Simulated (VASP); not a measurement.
# BePd (Pm-3m) in VASP: single point with r2SCAN

Aim: the single point of BePd with r2SCAN.

Everything below comes from runs of VASP 6.6.1. Logs are shortened: lines on timing, memory, paths and dates and some standing lists are left out, and cuts for length are marked.

## Step 1: The cell of the first run

The structure is cubic, space group Pm-3m (No. 221). The conventional cell has a = 2.805 Å, b = 2.805 Å, c = 2.805 Å, α = 90.00°, β = 90.00°, γ = 90.00°. Within 3.2 Å of Be (site symmetry m-3m) lie 8 Pd at 2.43 Å and 6 Be at 2.81 Å. Within 3.2 Å of Pd (site symmetry m-3m) lie 8 Be at 2.43 Å and 6 Pd at 2.81 Å.

## Step 2: Single point, r2SCAN

POSCAR reads:

```
BePd
1.0
    2.8050210000      0.0000000000      0.0000000000
    0.0000000000      2.8050210000      0.0000000000
    0.0000000000      0.0000000000      2.8050210000
Be Pd
1 1
Direct
    0.0000000000      0.0000000000      0.0000000000
    0.5000000000      0.5000000000      0.5000000000
```

INCAR.step1 reads:

```
ALGO = Normal
EDIFF = 1E-4
ENCUT = 520
GGA = PE
ISMEAR = -1
LASPH = T
LCHARG = F
LREAL = F
LWAVE = T
NBANDS = 13
NELM = 60
PREC = Accurate
SIGMA = 0.1
```

INCAR.step2 reads:

```
ALGO = Normal
EDIFF = 1E-7
ENCUT = 520
ISIF = 2
ISMEAR = -1
ISTART = 1
LASPH = T
LCHARG = T
LELF = T
LMIXTAU = T
LREAL = F
LVHAR = T
LWAVE = F
METAGGA = R2SCAN
NBANDS = 13
NELM = 60
PREC = Accurate
SIGMA = 0.1
```

KPOINTS reads:

```
k-points
0
Gamma
  12 12 12
```

Potentials or basis: VASP PAW PBE potentials, release 64 (Be, Pd).

On the command line:

```sh
> cat potpaw_PBE.64/Be/POTCAR potpaw_PBE.64/Pd/POTCAR > POTCAR
> cp INCAR.step1 INCAR
> mpirun -np 1 vasp_std > vasp.out
> cp INCAR.step2 INCAR
> mpirun -np 1 vasp_std > vasp.out
```

OUTCAR:

```text
EDIFF = 1E-7
   ENCUT = 520
   ISIF = 2
   ISMEAR = -1
   ISTART = 1
   LASPH = T
   LREAL = F
   METAGGA = R2SCAN
   NELM = 60
   PREC = Accurate

 ion  position               nearest neighbor table
   1  0.000  0.000  0.000-   2 2.43   2 2.43   2 2.43   2 2.43   2 2.43   2 2.43   2 2.43   2 2.43

   2  0.500  0.500  0.500-   1 2.43   1 2.43   1 2.43   1 2.43   1 2.43   1 2.43   1 2.43   1 2.43

  LATTYP: Found a simple cubic cell.
 ALAT       =     2.8050210000

  Lattice vectors:

 A1 = (   2.8050210000,   0.0000000000,   0.0000000000)
 A2 = (   0.0000000000,   2.8050210000,   0.0000000000)
 A3 = (   0.0000000000,   0.0000000000,   2.8050210000)

Analysis of symmetry for initial positions (statically):
=====================================================================
 Subroutine PRICEL returns:
 Original cell was already a primitive cell.

 Routine SETGRP: Setting up the symmetry group for a
 simple cubic supercell.

 Subroutine GETGRP returns: Found 48 space group operations
 (whereof 48 operations were pure point group operations)
 out of a pool of 48 trial point group operations.

The static configuration has the point symmetry O_h .

Analysis of symmetry for dynamics (positions and initial velocities):
=====================================================================
 Subroutine PRICEL returns:
 Original cell was already a primitive cell.

 Routine SETGRP: Setting up the symmetry group for a
 simple cubic supercell.

 Subroutine GETGRP returns: Found 48 space group operations
 (whereof 48 operations were pure point group operations)
 out of a pool of 48 trial point group operations.

The dynamic configuration has the point symmetry O_h .

 Subroutine INISYM returns: Found 48 space group operations
 (whereof 48 operations are pure point group operations),
 and found     1 'primitive' translations

----------------------------------------------------------------------------------------

                                     Primitive cell

  volume of cell :      22.0703

  direct lattice vectors                    reciprocal lattice vectors
     2.805021000  0.000000000  0.000000000     0.356503570  0.000000000  0.000000000
     0.000000000  2.805021000  0.000000000     0.000000000  0.356503570  0.000000000
     0.000000000  0.000000000  2.805021000     0.000000000  0.000000000  0.356503570

  length of vectors
     2.805021000  2.805021000  2.805021000     0.356503570  0.356503570  0.356503570

  position of ions in fractional coordinates (direct lattice)
     0.000000000  0.000000000  0.000000000
     0.500000000  0.500000000  0.500000000

  ion indices of the primitive-cell ions
   primitive index   ion index
                 1           1
                 2           2

----------------------------------------------------------------------------------------

 KPOINTS: k-points

Automatic generation of k-mesh.
 Grid dimensions read from file:
 generate k-points for:   12   12   12

 Generating k-lattice:

  Cartesian coordinates                     Fractional coordinates (reciprocal lattice)
     0.029708631  0.000000000  0.000000000     0.083333333  0.000000000  0.000000000
     0.000000000  0.029708631  0.000000000     0.000000000  0.083333333  0.000000000
     0.000000000  0.000000000  0.029708631     0.000000000  0.000000000  0.083333333

  Length of vectors
     0.029708631  0.029708631  0.029708631

  Shift w.r.t. Gamma in fractional coordinates (k-lattice)
     0.000000000  0.000000000  0.000000000

 Subroutine IBZKPT returns following result:
 ===========================================

 Found     84 irreducible k-points:

 Following reciprocal coordinates:
            Coordinates               Weight
  0.000000  0.000000  0.000000      1.000000
  0.083333  0.000000  0.000000      6.000000
  0.166667  0.000000  0.000000      6.000000
  0.250000  0.000000  0.000000      6.000000
  0.333333  0.000000  0.000000      6.000000
  0.416667  0.000000  0.000000      6.000000
[... 16 lines left out ...]
  0.333333  0.333333  0.000000     12.000000
  0.416667  0.333333  0.000000     24.000000
 [... further k-points ...]
   k-points           NKPTS =     84   k-points in BZ     NKDIM =     84   number of bands    NBANDS=     13
   number of dos      NEDOS =    301   number of ions     NIONS =      2
   total plane-waves  NPLWV =  13824
   dimension x,y,z NGX =    24 NGY =   24 NGZ =   24
   dimension x,y,z NGXF=    48 NGYF=   48 NGZF=   48
   ions per type =               1   1
   NGX,Y,Z   is equivalent  to a cutoff of  14.22, 14.22, 14.22 a.u.
   NGXF,Y,Z  is equivalent  to a cutoff of  28.45, 28.45, 28.45 a.u.
 SYSTEM =  unknown system
   PREC   = accura    normal or accurate (medium, high low for compatibility)
   ISTART =      1    job   : 0-new  1-cont  2-samecut
   ICHARG =      0    charge: 1-file 2-atom 10-const
   ISPIN  =      1    spin polarized calculation?
   LNONCOLLINEAR =      F non collinear calculations
   LSORBIT =      F    spin-orbit coupling
   LASPH  =      T    aspherical Exc in radial PAW
   ENCUT  =  520.0 eV  38.22 Ry    6.18 a.u.   5.22  5.22  5.22*2*pi/ulx,y,z
   NELM   =     60;   NELMIN=  2; NELMDL=  0     # of ELM steps
   EDIFF  = 0.1E-06   stopping-criterion for ELM
   LREAL  =      F    real-space projection
   EDIFFG = 0.1E-05   stopping-criterion for IOM
   NSW    =      0    number of steps for IOM
   IBRION =     -1    ionic relax: 0-MD 1-quasi-New 2-CG
   NFREE  =      0    steps in history (QN), initial steepest desc. (CG)
   ISIF   =      2    stress and relaxation
   ISYM   =      2    0-nonsym 1-usesym 2-fastsym
   POTIM  = 0.5000    time-step for ionic-motion
   TEBEG  =    0.0;   TEEND  =   0.0 temperature during run
   PSTRESS=    0.0 pullay stress
   NELECT =      12.0000    total number of electrons
   NUPDOWN=      -1.0000    fix difference up-down
   EMIN   =  10.00;   EMAX   =-10.00  energy-range for DOS
   EFERMI =   0.00;   METHOD = LEGACY
   ISMEAR =    -1;   SIGMA  =   0.10  broadening in eV -4-tet -1-fermi 0-gaus
   EFERMI_NEDOS =   21; number of points for ismear=-14 and -15
   IALGO  =     38    algorithm
   IMIX   =      4    mixing-type and parameters
     AMIX     =   0.40;   BMIX     =  1.00
     AMIX_MAG =   1.60;   BMIX_MAG =  1.00
  volume/ion in A,a.u.               =      11.04        74.47
  Fermi-wavevector in a.u.,A,eV,Ry     =   1.336183  2.525019 24.291621  1.785384
  Thomas-Fermi vector in A             =   2.464829
   LORBIT       =      0    0 simple, 1 ext, 2 COOP (PROOUT), +10 PAW based schemes
   METAGGA = R2SCAN    functional components
   LHFCALC =     F    Hartree Fock is set to
   AEXX    =    0.0000 exact exchange contribution
   IVDW    =     0    specifies the selected vdW correction
   LEPSILON=     F    determine dielectric tensor
   LRPA    =     F    only Hartree local field effects (RPA)
 non-spin polarized calculation
  energy-cutoff  :      520.00
  volume of cell :       22.07
 maximum number of plane-waves:       624
 NGX is ok and might be reduce to    24
   NGX = 11   NGY = 11   NGZ = 11

 number of electron      12.0000004 magnetization

 Free energy of the ion-electron system (eV)
  ---------------------------------------------------
  ext. energy  EPLUGINS =         0.00000000
  ---------------------------------------------------
  free energy    TOTEN  =       -28.46829698 eV

  energy without entropy =      -28.44372555  energy(sigma->0) =      -28.45601126

 E-fermi :   9.9651     XC(G=0): -13.5054

 val. band max:        9.9581823823   @ k =   0.5000   0.0000   0.0000
 cond. band min:       9.9780863028   @ k =   0.5000   0.5000   0.1667
 fundamental gap:      0.0199039205
 Fermi energy:         9.9650853934

 k-point     1 :       0.0000    0.0000    0.0000
  band No.  band energies     occupation
      1      -0.3616      2.00000
      2       4.0600      2.00000
      3       4.0600      2.00000
      4       7.4663      2.00000
      5       7.4663      2.00000
      6       7.4663      2.00000
      7      15.8557      0.00000
      8      15.8557      0.00000
      9      15.8557      0.00000
     10      24.7922      0.00000
     11      24.7922      0.00000
     12      28.1001      0.00000
     13      30.9171      0.00000

 k-point     2 :       0.0833    0.0000    0.0000
  band No.  band energies     occupation
      1      -0.2190      2.00000
      2       4.0934      2.00000
      3       4.1318      2.00000
      4       7.3287      2.00000
      5       7.3287      2.00000
      6       7.4763      2.00000
      7      15.2778      0.00000
      8      16.1246      0.00000
      9      16.1246      0.00000
     10      24.5642      0.00000
     11      25.3457      0.00000
     12      28.2110      0.00000
     13      30.9196      0.00000

 k-point     3 :       0.1667    0.0000    0.0000
  band No.  band energies     occupation
      1       0.1913      2.00000
      2       4.1861      2.00000
      3       4.3292      2.00000
      4       6.9818      2.00000
      5       6.9818      2.00000
      6       7.5036      2.00000
      7      13.9581      0.00000
      8      16.8661      0.00000
      9      16.8661      0.00000
     10      23.9666      0.00000
     11      26.2296      0.00000
     12      28.7947      0.00000
     13      30.9388      0.00000
[... 305 lines left out ...]
 k-point    23 :       0.3333    0.3333    0.0000
  band No.  band energies     occupation
      1       2.8763      2.00000
      2       4.2043      2.00000
      3       6.0330      2.00000
      4       6.3232      2.00000
      5       6.4428      2.00000
      6       6.6502      2.00000
      7      11.0144      0.00006
      8      15.9111      0.00000
      9      19.7460      0.00000
     10      19.9265      0.00000
     11      26.5168      0.00000
     12      28.5443      0.00000
     13      29.7283      0.00000

 k-point    24 :       0.4167    0.3333    0.0000
  band No.  band energies     occupation
      1       2.9886      2.00000
      2       4.2918      2.00000
      3       6.1943      2.00000
      4       6.3157      2.00000
      5       6.6488      2.00000
      6       7.0861      2.00000
      7      10.1559      0.25830
      8      16.3055      0.00000
      9      18.3834      0.00000
     10      19.9945      0.00000
     11      26.4096      0.00000
     12      28.0893      0.00000
     13      30.0639      0.00000

 [... further k-points ...]

------------------------ aborting loop because EDIFF is reached ----------------------------------------

  FORCE on cell =-STRESS in cart. coord.  units (eV):
  Direction    XX          YY          ZZ          XY          YZ          ZX
  --------------------------------------------------------------------------------------
  -------------------------------------------------------------------------------------
  Total        0.2974707      0.2974707      0.2974707     -0.0000000     -0.0000000     -0.0000000
  in kB       21.5946592     21.5946592     21.5946592     -0.0000000     -0.0000000     -0.0000000
  external PRESSURE =      21.5946592 kB  Pullay stress =       0.0000000 kB

 VOLUME and BASIS-vectors are now :
 -----------------------------------------------------------------------------
  energy-cutoff  :      520.00
  volume of cell :       22.07
      direct lattice vectors                 reciprocal lattice vectors
     2.805021000  0.000000000  0.000000000     0.356503570  0.000000000  0.000000000
     0.000000000  2.805021000  0.000000000     0.000000000  0.356503570  0.000000000
     0.000000000  0.000000000  2.805021000     0.000000000  0.000000000  0.356503570

 POSITION                                       TOTAL-FORCE (eV/Angst)
 -----------------------------------------------------------------------------------
      0.00000      0.00000      0.00000         0.000000      0.000000      0.000000
      1.40251      1.40251      1.40251         0.000000      0.000000      0.000000
 -----------------------------------------------------------------------------------
    total drift:                                0.000000     -0.000000     -0.000000

  FREE ENERGIE OF THE ION-ELECTRON SYSTEM (eV)
  ---------------------------------------------------
  free  energy   TOTEN  =       -28.4682969769 eV

  energy  without entropy=      -28.4437255501  energy(sigma->0) =      -28.45601126
```

Wall time 41 s (1 thread of Intel Xeon Platinum 8375C at 2.90GHz (Ice Lake), shared host); peak memory 0.16 GiB.

What came out:

| Quantity | Value |
| --- | --- |
| Free energy | -28.4683 eV |
| Pressure | 2.2 GPa |
| Band gap on the k mesh | zero (band 6 reaches 15.13 eV, above the bottom of band 7 at 8.59 eV) |

Caveat: the PAW data sets were made with another functional, which shifts forces and pressure a little.
